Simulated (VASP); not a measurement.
# Gap, carriers and strain in Be2C, part 7 of 7

Aim: the gap of Be2C, the masses at its band edges and their response to strain. The start is a cell from a database of measured crystal structures.

VASP 6.6.1, plane waves and PAW; the level of theory is named at each step.

So far, least gap on mesh and path (eV): step 3 (bands on a dense mesh) 1.18; step 8 (bands of the strained cell, strain hydrostatic -0.5 %) 1.18; step 10 (bands of the strained cell, strain hydrostatic 0.5 %) 1.17; step 12 (bands of the strained cell, strain along x -0.5 %) 1.10; step 14 (bands of the strained cell, strain along x 0.5 %) 1.14.

The database entry behind the starting cell differs from later determinations by our own check (0.1 to 0.3 % short, probably kX units), so it need not match the best structure at ambient conditions.

## (17) Bands with HSE06

This step: HSE06; plane waves and PAW (Be, C) (VASP 6.6.1).

A quarter of screened exact exchange corrects much of the semilocal gap error; its cost forces a coarser mesh.

Contents of INCAR:

```
SYSTEM = Be2C
PREC = Accurate
ENCUT = 520
EDIFF = 1E-06
NELM = 100
ISMEAR = 0
SIGMA = 0.02
LREAL = .FALSE.
ALGO = Normal
LHFCALC = .TRUE.
AEXX = 0.25
GGA = PE
HFSCREEN = 0.2
LASPH = .TRUE.
NBANDS = 10
PRECFOCK = Fast
LORBIT = 11
LWAVE = .FALSE.
LCHARG = .FALSE.
KPAR = 4
ISIF = 2
```

Contents of POSCAR:

```
Be2C
1.0
    0.0000000000      2.1650000000      2.1650000000
    2.1650000000      0.0000000000      2.1650000000
    2.1650000000      2.1650000000      0.0000000000
Be C
2 1
Direct
    0.2500000000      0.2500000000      0.2500000000
    0.7500000000      0.7500000000      0.7500000000
    0.0000000000      0.0000000000      0.0000000000
```

Contents of KPOINTS:

```
Automatic mesh
0
Gamma
6 6 6
0 0 0
```

Contents of KPOINTS_OPT:

```
Line mode
8
Line-mode
Reciprocal
  0.00000000   0.00000000   0.00000000 GAMMA
  0.50000000   0.00000000   0.50000000 X

  0.50000000   0.00000000   0.50000000 X
  0.50000000   0.25000000   0.75000000 W

  0.50000000   0.25000000   0.75000000 W
  0.37500000   0.37500000   0.75000000 K

  0.37500000   0.37500000   0.75000000 K
  0.00000000   0.00000000   0.00000000 GAMMA

  0.00000000   0.00000000   0.00000000 GAMMA
  0.50000000   0.50000000   0.50000000 L

  0.50000000   0.50000000   0.50000000 L
  0.62500000   0.25000000   0.62500000 U

  0.62500000   0.25000000   0.62500000 U
  0.50000000   0.25000000   0.75000000 W

  0.50000000   0.25000000   0.75000000 W
  0.50000000   0.50000000   0.50000000 L

  0.50000000   0.50000000   0.50000000 L
  0.37500000   0.37500000   0.75000000 K

  0.62500000   0.25000000   0.62500000 U
  0.50000000   0.00000000   0.50000000 X
```

Potentials, in the order of the species: Be and C (LDA family, release 64).

The WAVECAR or CHGCAR of an earlier step is read.

Command:

```
> mpirun -np 4 vasp_std
```

What it wrote:

```text
[banner, memory and clock lines left out]
running    4 mpi-ranks, on    1 nodes
 distrk:  each k-point on    1 cores,    4 groups
 distr:  one band on    1 cores,    1 groups

 POSCAR found type information on POSCAR BeC
 POSCAR found :  2 types and       3 ions
 [... a notice as in an earlier step ...]

 LDA part: xc-table for (Slater+PW92), standard interpolation
 found WAVECAR, reading the header
 POSCAR, INCAR and KPOINTS ok, starting setup
 FFT: planning ... GRIDC
 FFT: planning ... GRID_SOFT
 FFT: planning ... GRID
 reading WAVECAR
 the WAVECAR file was read successfully
 initial charge from wavefunction
 entering main loop
       N       E                     dE             d eps       ncg     rms          rms(c)
DAV:   1    -0.190197863951E+02   -0.19020E+02   -0.25493E-01   338   0.419E+00    0.488E-01
DAV:   2    -0.190208527583E+02   -0.10664E-02   -0.14667E-03   384   0.339E-01    0.329E-01
DAV:   3    -0.190204791174E+02    0.37364E-03   -0.87281E-05   400   0.756E-02    0.191E-01
DAV:   4    -0.190203574924E+02    0.12163E-03   -0.41522E-05   354   0.495E-02    0.110E-01
DAV:   5    -0.190203159643E+02    0.41528E-04   -0.12295E-05   342   0.309E-02    0.613E-02
DAV:   6    -0.190203027924E+02    0.13172E-04   -0.34717E-06   326   0.169E-02    0.344E-02
DAV:   7    -0.190202984083E+02    0.43840E-05   -0.11812E-06   216   0.999E-03    0.194E-02
DAV:   8    -0.190202969618E+02    0.14465E-05   -0.47821E-07   160   0.658E-03    0.108E-02
DAV:   9    -0.190202965345E+02    0.42725E-06   -0.14753E-07   160   0.372E-03
   1 F= -.19020297E+02 E0= -.19020297E+02  d E =-.568677E-15
 Start KPOINTS_OPT (optional k-point list driver)
k-point batch [1-16\80]
       N       E                     dE             ncg
DAV:   1     0.355695864964E+03   -0.41940E+04      320
DAV:   2     0.475840026673E+02   -0.30811E+03      440
DAV:   3     0.313278968027E+02   -0.16256E+02      430
DAV:   4     0.311925135698E+02   -0.13538E+00      452
DAV:   5     0.311915515538E+02   -0.96202E-03      428
DAV:   6     0.311915487928E+02   -0.27610E-05      440
DAV:   7     0.311915487837E+02   -0.91535E-08      416
[...]
k-point batch [65-80\80]
       N       E                     dE             ncg
DAV:   1     0.295444943453E+03   -0.52141E+04      328
DAV:   2    -0.265687298390E+02   -0.32201E+03      396
DAV:   3    -0.395715902197E+02   -0.13003E+02      476
DAV:   4    -0.396964681304E+02   -0.12488E+00      440
DAV:   5    -0.396968506947E+02   -0.38256E-03      448
DAV:   6    -0.396968520248E+02   -0.13301E-05      446
DAV:   7    -0.396968520268E+02   -0.19872E-08      440
```

Run time: 83 s. Hardware: 4 MPI ranks of Intel Xeon 6975P-C (Granite Rapids), shared host; peak memory 0.96 GiB.

Parts of OUTCAR (step 17):

```text
   k-points           NKPTS =     16   k-points in BZ     NKDIM =    216   number of bands    NBANDS=     10

   NELECT =       8.0000    total number of electrons

  exchange ACFDT corr.  =         0.00000000  see jH, gK, PRB 81, 115126

 E-fermi :   7.3505

 k-point     1 :       0.0000    0.0000    0.0000
  band No.  band energies     occupation
      1      -9.4508      2.00000
      2       7.2478      2.00000
      3       7.2478      2.00000
      4       7.2478      2.00000
      5      12.3834      0.00000
      6      12.3834      0.00000
      7      12.3834      0.00000
      8      15.2494      0.00000
      9      21.8931      0.00000
    ...

  Total       -0.5200246     -0.5200246     -0.5200246      0.0000000      0.0000000     -0.0000000
  in kB      -41.0516634    -41.0516634    -41.0516634      0.0000000      0.0000000     -0.0000000
  external PRESSURE =     -41.0516634 kB  Pullay stress =       0.0000000 kB

 POSITION                                       TOTAL-FORCE (eV/Angst)
 -----------------------------------------------------------------------------------
      1.08250      1.08250      1.08250         0.000000      0.000000      0.000000
      3.24750      3.24750      3.24750        -0.000000     -0.000000     -0.000000
      0.00000      0.00000      0.00000        -0.000000     -0.000000     -0.000000
 -----------------------------------------------------------------------------------
    total drift:                               -0.000000     -0.000000     -0.000000

  FREE ENERGIE OF THE ION-ELECTRON SYSTEM (eV)
  ---------------------------------------------------
  free  energy   TOTEN  =       -19.0202965345 eV

  energy  without entropy=      -19.0202965345  energy(sigma->0) =      -19.02029653

[... 7 parts as in an earlier step ...]

[... 9 further parts left out ...]
```

This step gave:

```
SCF cycles                        : 9
free energy (TOTEN)               : -19.02 eV
Fermi energy                      : 7.351 eV
pressure                          : -4.105 GPa
least gap on mesh and path        : 1.913 eV
least direct gap on mesh and path : 5.136 eV
```

The electronic bands at the labelled points (eV, zero at the valence-band top; v1 is the highest filled band, c1 the lowest empty one):

```
          point     v3     v2     v1    c1    c2     c3     c4
              Γ   0.00   0.00   0.00  5.14  5.14   5.14   8.00
0.43 of the way  -2.86  -2.86  -2.77  5.74  6.01   8.98   8.98
              X  -7.55  -5.18  -5.18  1.91  6.73  15.05  15.05
0.43 of the way  -7.35  -5.88  -5.52  3.36  7.58  13.28  15.23
              W  -6.79  -6.54  -6.54  6.77  9.47  10.82  10.82
0.43 of the way  -7.23  -6.85  -5.41  5.61  9.73  10.66  12.34
              K  -7.50  -6.99  -4.37  4.18  9.50  13.14  13.17
0.43 of the way  -6.33  -4.54  -1.63  6.70  8.11   9.38  10.22
              Γ   0.00   0.00   0.00  5.14  5.14   5.14   8.00
0.43 of the way  -4.38  -1.05  -1.05  6.47  6.47   7.09   9.64
              L  -9.63  -2.01  -2.01  6.03  6.03   8.21  11.22
0.43 of the way  -9.20  -3.78  -2.87  5.63  7.88   9.61  12.02
              U  -7.50  -6.99  -4.37  4.18  9.50  13.14  13.17
0.43 of the way  -7.35  -6.91  -5.01  5.06  9.63  11.23  12.83
              W  -6.79  -6.54  -6.54  6.77  9.47  10.82  10.82
0.43 of the way  -8.62  -5.01  -4.11  6.25  8.01  11.91  12.00
              L  -9.63  -2.01  -2.01  6.03  6.03   8.21  11.22
0.43 of the way  -9.20  -3.78  -2.87  5.63  7.88   9.61  12.02
              K  -7.50  -6.99  -4.37  4.18  9.50  13.14  13.17
      jump to U  -7.50  -6.99  -4.37  4.18  9.50  13.14  13.17
0.43 of the way  -7.37  -6.28  -4.91  3.02  7.58  14.31  14.33
              X  -7.55  -5.18  -5.18  1.91  6.73  15.05  15.05
```

Of the projections kept (Be, C), the largest for each band there; the rest of the weight can lie on other orbitals:

```
point       v3       v2       v1       c1       c2       c3       c4
    Γ   C 0.88   C 0.88   C 0.88  Be 1.00  Be 1.00  Be 1.00   C 0.75
    X  Be 0.63  Be 0.58  Be 0.58  Be 0.54  Be 1.00   C 0.58   C 0.58
    W  Be 0.67  Be 0.62  Be 0.62   C 0.95  Be 0.69  Be 0.94  Be 0.94
    K  Be 0.67  Be 0.62  Be 0.55  Be 0.62  Be 0.87   C 0.55  Be 0.51
    Γ   C 0.88   C 0.88   C 0.88  Be 1.00  Be 1.00  Be 1.00   C 0.75
    L  Be 0.70   C 0.62   C 0.62  Be 1.00  Be 1.00  Be 0.66   C 0.71
```

The electronic bands as a text plot (rows in eV, shown from -8.0 to 7.8 only):

```
    7.4 |  +       +           +      +              +         +
    6.8 |       +++   +     ++++    +++    +      +++ +         +
    6.1 | + ++++     +     +   +++  +  +++++     +   +++++
    5.5 |++++          +        ++++        +             ++
    4.8 |               + +                  ++ +           ++
    4.1 |    ++     +    +                     +              +
    3.5 |          +
    2.8 |      +                                               +
    2.2 |       +++                                             +
    1.5 |
    0.9 |
    0.2 |*                      ***
   -0.5 | *                    *** **
   -1.1 |  *                  * ** * *
   -1.8 |  *                ** *      ****              *
   -2.4 |                  *        *     **          ** *
   -3.1 |   *                 **           **        **   **
   -3.7 |    **           *                 **            * *
   -4.4 |    ***        **  ***      *        **     *       **
   -5.0 |       ***                             *   *      *   **
   -5.7 |      *   **  *   *                 *   * **       *  *
   -6.4 |           ***   * **        *       *   **         *
   -7.0 |       *   ******                     ****           *
   -7.7 |        ***    ** *           *      ***  *         * **
         Γ       X    W  K        Γ      L     U  W     L   K|U X
```

At this level the gap is 1.91 eV.

On this path the gap is indirect, 1.91 eV, with the valence top at Γ and the conduction bottom at X. The least direct gap is 5.14 eV.

## (18) Outcome

```json
{
  "gap, LDA": "1.18 eV",
  "gap, HSE06 without spin-orbit coupling": "1.91 eV",
  "electron masses, over edge bands and x, y, z": "0.24 to 0.71 electron masses",
  "hole masses, over edge bands and x, y, z": "0.26 to 0.43 electron masses",
  "mean electronic dielectric constant": "6.95"
}
```

In words: In this Fm-3m structure, which need not be the stable phase, the LDA gap is 1.18 eV and indirect; the smallest direct gap is 4.02 eV. HSE06, on a coarser mesh, gives 1.91 eV, 0.74 eV more. The two step lengths give masses within 1 % of each other, so the edges are near parabolic along x, y and z; other directions were not tested. The valence top is degenerate by symmetry; spin-orbit coupling, left out here, would split off part of it and change the hole masses, little for light elements. The strain series leaves spin-orbit coupling out, which changes how the degenerate top splits under uniaxial strain, so those slopes would differ with it. Stretching all axes by 0.5 % moves the gap by -8 meV. Where a small direct gap sets a mass, a semilocal functional that makes the gap too small makes the mass too light; phonons, excitons and temperature are left out.

[Lines on the potential files, build, host, timing and source positions are cut from VASP's logs without a mark.]

[Logs are printed without paths, hosts, clocks, repeated set-up lines and the standing remarks that a program may print on its own settings, such as how far it seeks lower states.]

[Hosts, paths, dates, database ids (printed as entryN), source tags and the programs' standing remarks are cut or masked in the printed files.]

[In band tables of VASP the shares of atoms and orbitals are scaled to a sum of 1 inside the atoms' spheres.]
